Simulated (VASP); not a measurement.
# KZn2CdB2O6F (P-31c) in VASP: electric field gradients with r2SCAN

Aim: the electric field gradients of KZn2CdB2O6F with r2SCAN.

Program: VASP 6.6.1. These are calculated values, not measurements. Logs are shortened: lines on timing, memory, paths and dates and some standing lists are left out, and cuts for length are marked.

## (1) The cell of the first run

The structure is trigonal, space group P-31c (No. 163). The conventional cell has a = 5.093 Å, b = 5.093 Å, c = 15.413 Å, α = 90.00°, β = 90.00°, γ = 120.00°. K (site symmetry 32) has 3 F at 2.94 Å and 6 O at 3.00 Å and 6 Zn at 3.59 Å and 6 B at 3.79 Å and 2 Cd at 3.85 Å within 3.9 Å. Within 2.6 Å of Zn (site symmetry 3) lie 3 O at 1.95 Å and 1 F at 2.06 Å. Within 3.1 Å of Cd (site symmetry -3) lie 6 O at 2.34 Å. Within 1.9 Å of B (site symmetry 3) lie 3 O at 1.39 Å. Within 1.9 Å of O (site symmetry 1) lie 1 B at 1.39 Å. F (site symmetry 32) has 2 Zn at 2.06 Å within 2.7 Å.

## (2) Electric field gradients, r2SCAN

File POSCAR:

```
KZn2CdB2O6F
1.0
    5.0925332954      0.0000000000      0.0000000000
   -2.5462666477      4.4102632034      0.0000000000
    0.0000000000      0.0000000000     15.4132530000
K Zn Cd B O F
2 4 2 4 12 2
Direct
    0.0000000000      0.0000000000      0.7500000000
    0.0000000000      0.0000000000      0.2500000000
    0.6666666667      0.3333333333      0.6162580000
    0.3333333333      0.6666666667      0.1162580000
    0.3333333333      0.6666666667      0.3837420000
    0.6666666667      0.3333333333      0.8837420000
    0.0000000000      0.0000000000      0.5000000000
    0.0000000000      0.0000000000      0.0000000000
    0.3333333333      0.6666666667      0.5951420000
    0.6666666667      0.3333333333      0.0951420000
    0.6666666667      0.3333333333      0.4048580000
    0.3333333333      0.6666666667      0.9048580000
    0.6131500000      0.9317130000      0.5955450000
    0.3185630000      0.3868500000      0.5955450000
    0.0682870000      0.6814370000      0.5955450000
    0.6814370000      0.0682870000      0.0955450000
    0.3868500000      0.3185630000      0.0955450000
    0.9317130000      0.6131500000      0.0955450000
    0.3868500000      0.0682870000      0.4044550000
    0.6814370000      0.6131500000      0.4044550000
    0.9317130000      0.3185630000      0.4044550000
    0.3185630000      0.9317130000      0.9044550000
    0.6131500000      0.6814370000      0.9044550000
    0.0682870000      0.3868500000      0.9044550000
    0.6666666667      0.3333333333      0.7500000000
    0.3333333333      0.6666666667      0.2500000000
```

File INCAR.step1:

```
SYSTEM = KZn2CdB2O6F
PREC = Accurate ; ENCUT = 520
ISMEAR = -1 ; SIGMA = 0.02
LREAL = Auto ; LASPH = .True.
NELM = 100 ; NBANDS = 113
GGA = PE ; ALGO = Normal
EDIFF = 1E-4 ; LWAVE = .True.
LCHARG = .False.
```

File INCAR.step2:

```
SYSTEM = KZn2CdB2O6F
PREC = Accurate ; ENCUT = 520
EDIFF = 1E-8 ; ISMEAR = -1
SIGMA = 0.02 ; LREAL = Auto
LASPH = .True. ; NELM = 100
ALGO = Normal ; ISIF = 2
LWAVE = .False. ; LCHARG = .False.
METAGGA = R2SCAN ; LMIXTAU = .True.
LEFG = .True. ; NBANDS = 113
ISTART = 1
```

File KPOINTS:

```
regular mesh
0
Gamma
  5 5 2
  0 0 0
```

Potentials or basis: VASP PAW PBE potentials, release 64 (K_sv, Zn, Cd, B, O, F).

The run is started by

```bash
> cat potpaw_PBE.64/K_sv/POTCAR potpaw_PBE.64/Zn/POTCAR potpaw_PBE.64/Cd/POTCAR potpaw_PBE.64/B/POTCAR potpaw_PBE.64/O/POTCAR potpaw_PBE.64/F/POTCAR > POTCAR
> cp INCAR.step1 INCAR
> mpirun -np 1 vasp_std > vasp.out
> cp INCAR.step2 INCAR
> mpirun -np 1 vasp_std > vasp.out
```

OUTCAR:

```text
SYSTEM = KZn2CdB2O6F
   PREC = Accurate
   ENCUT = 520
   EDIFF = 1E-8
   ISMEAR = -1
   LREAL = Auto
   LASPH = .True.
   NELM = 100
   ISIF = 2
   METAGGA = R2SCAN
   ISTART = 1

 ion  position               nearest neighbor table
   1  0.000  0.000  0.750-
   2  0.000  0.000  0.250-
   3  0.667  0.333  0.616-  13 1.95  15 1.95  14 1.95  25 2.06
   4  0.333  0.667  0.116-  18 1.95  16 1.95  17 1.95  26 2.06
   5  0.333  0.667  0.384-  19 1.95  21 1.95  20 1.95  26 2.06
   6  0.667  0.333  0.884-  24 1.95  22 1.95  23 1.95  25 2.06
   7  0.000  0.000  0.500-  14 2.34  20 2.34  15 2.34  21 2.34  13 2.34  19 2.34
   8  0.000  0.000  0.000-  18 2.34  24 2.34  23 2.34  17 2.34  16 2.34  22 2.34
   9  0.333  0.667  0.595-  15 1.39  13 1.39  14 1.39
  10  0.667  0.333  0.095-  16 1.39  18 1.39  17 1.39
  11  0.667  0.333  0.405-  21 1.39  19 1.39  20 1.39
  12  0.333  0.667  0.905-  22 1.39  24 1.39  23 1.39
  13  0.613  0.932  0.596-   9 1.39   3 1.95   7 2.34
  14  0.319  0.387  0.596-   9 1.39   3 1.95   7 2.34
[... 8 lines left out ...]
  23  0.613  0.681  0.904-  12 1.39   6 1.95   8 2.34
  24  0.068  0.387  0.904-  12 1.39   6 1.95   8 2.34
  25  0.667  0.333  0.750-   3 2.06   6 2.06
  26  0.333  0.667  0.250-   4 2.06   5 2.06

  LATTYP: Found a hexagonal cell.
 ALAT       =     5.0925332954
 C/A-ratio  =     3.0266376489

  Lattice vectors:

 A1 = (   5.0925332954,   0.0000000000,   0.0000000000)
 A2 = (  -2.5462666477,   4.4102632034,   0.0000000000)
 A3 = (   0.0000000000,   0.0000000000,  15.4132530000)

Analysis of symmetry for initial positions (statically):
=====================================================================
 Subroutine PRICEL returns:
 Original cell was already a primitive cell.

 Routine SETGRP: Setting up the symmetry group for a
 hexagonal supercell.

 Subroutine GETGRP returns: Found 12 space group operations
 (whereof  6 operations were pure point group operations)
 out of a pool of 24 trial point group operations.

The static configuration has the point symmetry S_6 .
 The point group associated with its full space group is D_3d.

Analysis of symmetry for dynamics (positions and initial velocities):
[... 1292 lines left out ...]

  FORCE on cell =-STRESS in cart. coord.  units (eV):
  Direction    XX          YY          ZZ          XY          YZ          ZX
  --------------------------------------------------------------------------------------
  -------------------------------------------------------------------------------------
  Total      -10.4175101    -10.4175101     -6.6545102     -0.0000000      0.0000000      0.0000000
  in kB      -48.2149611    -48.2149611    -30.7988135     -0.0000000      0.0000000      0.0000000
  external PRESSURE =     -42.4095786 kB  Pullay stress =       0.0000000 kB

 VOLUME and BASIS-vectors are now :
 -----------------------------------------------------------------------------
  energy-cutoff  :      520.00
  volume of cell :      346.17
      direct lattice vectors                 reciprocal lattice vectors
     5.092533295  0.000000000  0.000000000     0.196365923  0.113371918  0.000000000
    -2.546266648  4.410263203  0.000000000     0.000000000  0.226743837  0.000000000
     0.000000000  0.000000000 15.413253000     0.000000000  0.000000000  0.064879231

 POSITION                                       TOTAL-FORCE (eV/Angst)
 -----------------------------------------------------------------------------------
      0.00000      0.00000     11.55994        -0.000000      0.000000     -0.000000
      0.00000      0.00000      3.85331        -0.000000      0.000000     -0.000000
      2.54627      1.47009      9.49854        -0.000000      0.000000      0.134429
     -0.00000      2.94018      1.79191         0.000000      0.000000      0.134429
     -0.00000      2.94018      5.91471         0.000000      0.000000     -0.134429
      2.54627      1.47009     13.62134        -0.000000      0.000000     -0.134429
[... 18 lines left out ...]
      2.54627      1.47009     11.55994        -0.000000      0.000000     -0.000000
     -0.00000      2.94018      3.85331         0.000000      0.000000     -0.000000
 -----------------------------------------------------------------------------------
    total drift:                               -0.000000      0.000000      0.000000

  FREE ENERGIE OF THE ION-ELECTRON SYSTEM (eV)
  ---------------------------------------------------
  free  energy   TOTEN  =      -252.0612360651 eV

  energy  without entropy=     -252.0612360651  energy(sigma->0) =     -252.06123607

 Electric field gradients (V/A^2)
---------------------------------------------------------------------
 ion       V_xx      V_yy      V_zz      V_xy      V_xz      V_yz
---------------------------------------------------------------------
   1       7.036     7.037   -14.073     0.000     0.000     0.000
   2       7.036     7.037   -14.073     0.000     0.000     0.000
   3     -41.313   -41.317    82.630    -0.004     0.000    -0.000
   4     -41.313   -41.317    82.630    -0.004    -0.000     0.000
   5     -41.313   -41.317    82.630    -0.004     0.000    -0.000
   6     -41.313   -41.317    82.630    -0.004    -0.000     0.000
[... 18 lines left out ...]
  25     -43.813   -43.815    87.628    -0.002     0.000     0.000
  26     -43.813   -43.815    87.628    -0.002     0.000     0.000
---------------------------------------------------------------------

 Electric field gradients after diagonalization (V/A^2)
 (convention: |V_zz| > |V_xx| > |V_yy|)
----------------------------------------------------------------------
 ion       V_xx      V_yy      V_zz     asymmetry (V_yy - V_xx)/ V_zz
----------------------------------------------------------------------
   1       7.037     7.036   -14.073       0.000
   2       7.037     7.036   -14.073       0.000
   3     -41.319   -41.311    82.630       0.000
   4     -41.319   -41.311    82.630       0.000
   5     -41.319   -41.311    82.630       0.000
   6     -41.319   -41.311    82.630       0.000
[... 18 lines left out ...]
  25     -43.817   -43.812    87.628       0.000
  26     -43.817   -43.812    87.628       0.000
----------------------------------------------------------------------

           NMR quadrupolar parameters

 Cq : quadrupolar parameter    Cq=e*Q*V_zz/h
 eta: asymmetry parameters     (V_yy - V_xx)/ V_zz
 Q  : nuclear electric quadrupole moment in mb (millibarn)
----------------------------------------------------------------------
 ion       Cq(MHz)       eta       Q (mb)
----------------------------------------------------------------------
   1      -0.034       0.000       1.000
   2      -0.034       0.000       1.000
   3       0.200       0.000       1.000
   4       0.200       0.000       1.000
   5       0.200       0.000       1.000
   6       0.200       0.000       1.000
[... 18 lines left out ...]
  25       0.212       0.000       1.000
  26       0.212       0.000       1.000
----------------------------------------------------------------------
```

OSZICAR.step1:

```text
N       E                     dE             d eps       ncg     rms          rms(c)
DAV:   1     0.243070076542E+04    0.24307E+04   -0.88568E+04  2260   0.187E+03
DAV:   2     0.241844490040E+03   -0.21889E+04   -0.20847E+04  2428   0.525E+02
DAV:   3    -0.145958022207E+03   -0.38780E+03   -0.37962E+03  2508   0.221E+02
DAV:   4    -0.171846783533E+03   -0.25889E+02   -0.25672E+02  2768   0.605E+01
DAV:   5    -0.172379482376E+03   -0.53270E+00   -0.53139E+00  2944   0.874E+00    0.311E+01
DAV:   6    -0.148804842771E+03    0.23575E+02   -0.69700E+01  3640   0.685E+01    0.159E+01
DAV:   7    -0.150167453238E+03   -0.13626E+01   -0.25716E+01  2544   0.171E+01    0.136E+01
DAV:   8    -0.150053237472E+03    0.11422E+00   -0.38587E+00  3400   0.131E+01    0.352E+00
DAV:   9    -0.149886458911E+03    0.16678E+00   -0.66323E-01  3544   0.996E+00    0.949E-01
DAV:  10    -0.149904305201E+03   -0.17846E-01   -0.30442E-01  2736   0.208E+00    0.495E-01
DAV:  11    -0.149905008198E+03   -0.70300E-03   -0.16335E-02  2880   0.667E-01    0.388E-01
DAV:  12    -0.149906122364E+03   -0.11142E-02   -0.67696E-03  2768   0.336E-01    0.139E-01
DAV:  13    -0.149906317437E+03   -0.19507E-03   -0.18026E-03  3088   0.483E-01    0.499E-02
DAV:  14    -0.149906485159E+03   -0.16772E-03   -0.40882E-04  2008   0.276E-01    0.268E-02
DAV:  15    -0.149906473956E+03    0.11204E-04   -0.98220E-05  1592   0.117E-01
   1 F= -.14990647E+03 E0= -.14990647E+03  d E =-.225923E-10
```

Run time: 66 min. Hardware: 1 thread of AMD EPYC 9R45 (Zen 5), shared host; peak memory 0.62 GiB.

Results:

```yaml
Free_energy: -252.0612 eV
Pressure: -4.2 GPa
Largest_force: 0.176 eV/Å
Band_gap_on_the_k_mesh: 3.21 eV, indirect (least direct gap 3.63 eV)
```

Forces on the atoms (eV/Å):
```
K    0.000  0.000  0.000
K    0.000  0.000  0.000
Zn   0.000  0.000  0.134
Zn   0.000  0.000  0.134
Zn   0.000  0.000 -0.134
Zn   0.000  0.000 -0.134
Cd   0.000  0.000  0.000
Cd   0.000  0.000  0.000
B    0.000  0.000  0.006
B    0.000  0.000  0.006
B    0.000  0.000 -0.006
B    0.000  0.000 -0.006
O   -0.166 -0.014 -0.059
O    0.071  0.150 -0.059
O    0.095 -0.136 -0.059
O   -0.166  0.014 -0.059
O    0.095  0.136 -0.059
O    0.071 -0.150 -0.059
O    0.166  0.014  0.059
O   -0.071 -0.150  0.059
O   -0.095  0.136  0.059
O    0.166 -0.014  0.059
O   -0.095 -0.136  0.059
O   -0.071  0.150  0.059
F    0.000  0.000  0.000
F    0.000  0.000  0.000
```

Levels at points of the mesh, in eV from the valence-band top:
```csv
k point,band 92,band 93,band 94,band 95,band 96,band 97
"(0.00, 0.00, 0.00)",-0.45,-0.42,-0.42,3.21,3.88,5.01
"(0.00, 0.00, 0.50)",-0.44,-0.44,-0.44,3.47,3.47,5.67
```

Electric field gradients, principal values (V/Å²):
| atom | least | middle | greatest (by size) |
| --- | --- | --- | --- |
| 1 K | 7.036 | 7.037 | -14.073 |
| 2 K | 7.036 | 7.037 | -14.073 |
| 3 Zn | -41.311 | -41.319 | 82.630 |
| 4 Zn | -41.311 | -41.319 | 82.630 |
| 5 Zn | -41.311 | -41.319 | 82.630 |
| 6 Zn | -41.311 | -41.319 | 82.630 |
| 7 Cd | 16.054 | 16.058 | -32.113 |
| 8 Cd | 16.054 | 16.058 | -32.113 |
| 9 B | -16.961 | -16.964 | 33.925 |
| 10 B | -16.961 | -16.964 | 33.925 |
| 11 B | -16.961 | -16.964 | 33.925 |
| 12 B | -16.961 | -16.964 | 33.925 |
| 13 O | -3.436 | -53.835 | 57.271 |
| 14 O | -3.436 | -53.833 | 57.269 |
| 15 O | -3.434 | -53.834 | 57.268 |
| 16 O | -3.434 | -53.834 | 57.268 |
| 17 O | -3.436 | -53.833 | 57.269 |
| 18 O | -3.436 | -53.835 | 57.271 |
| 19 O | -3.436 | -53.835 | 57.271 |
| 20 O | -3.436 | -53.833 | 57.269 |
| 21 O | -3.434 | -53.834 | 57.268 |
| 22 O | -3.434 | -53.834 | 57.268 |
| 23 O | -3.436 | -53.833 | 57.269 |
| 24 O | -3.436 | -53.835 | 57.271 |
| 25 F | -43.812 | -43.817 | 87.628 |
| 26 F | -43.812 | -43.817 | 87.628 |

Caveat: without QUAD_EFG the Cq values of the log hold for a quadrupole moment of 1 mb, not for the nuclei; the PAW data sets were made with another functional, which shifts forces and pressure a little.
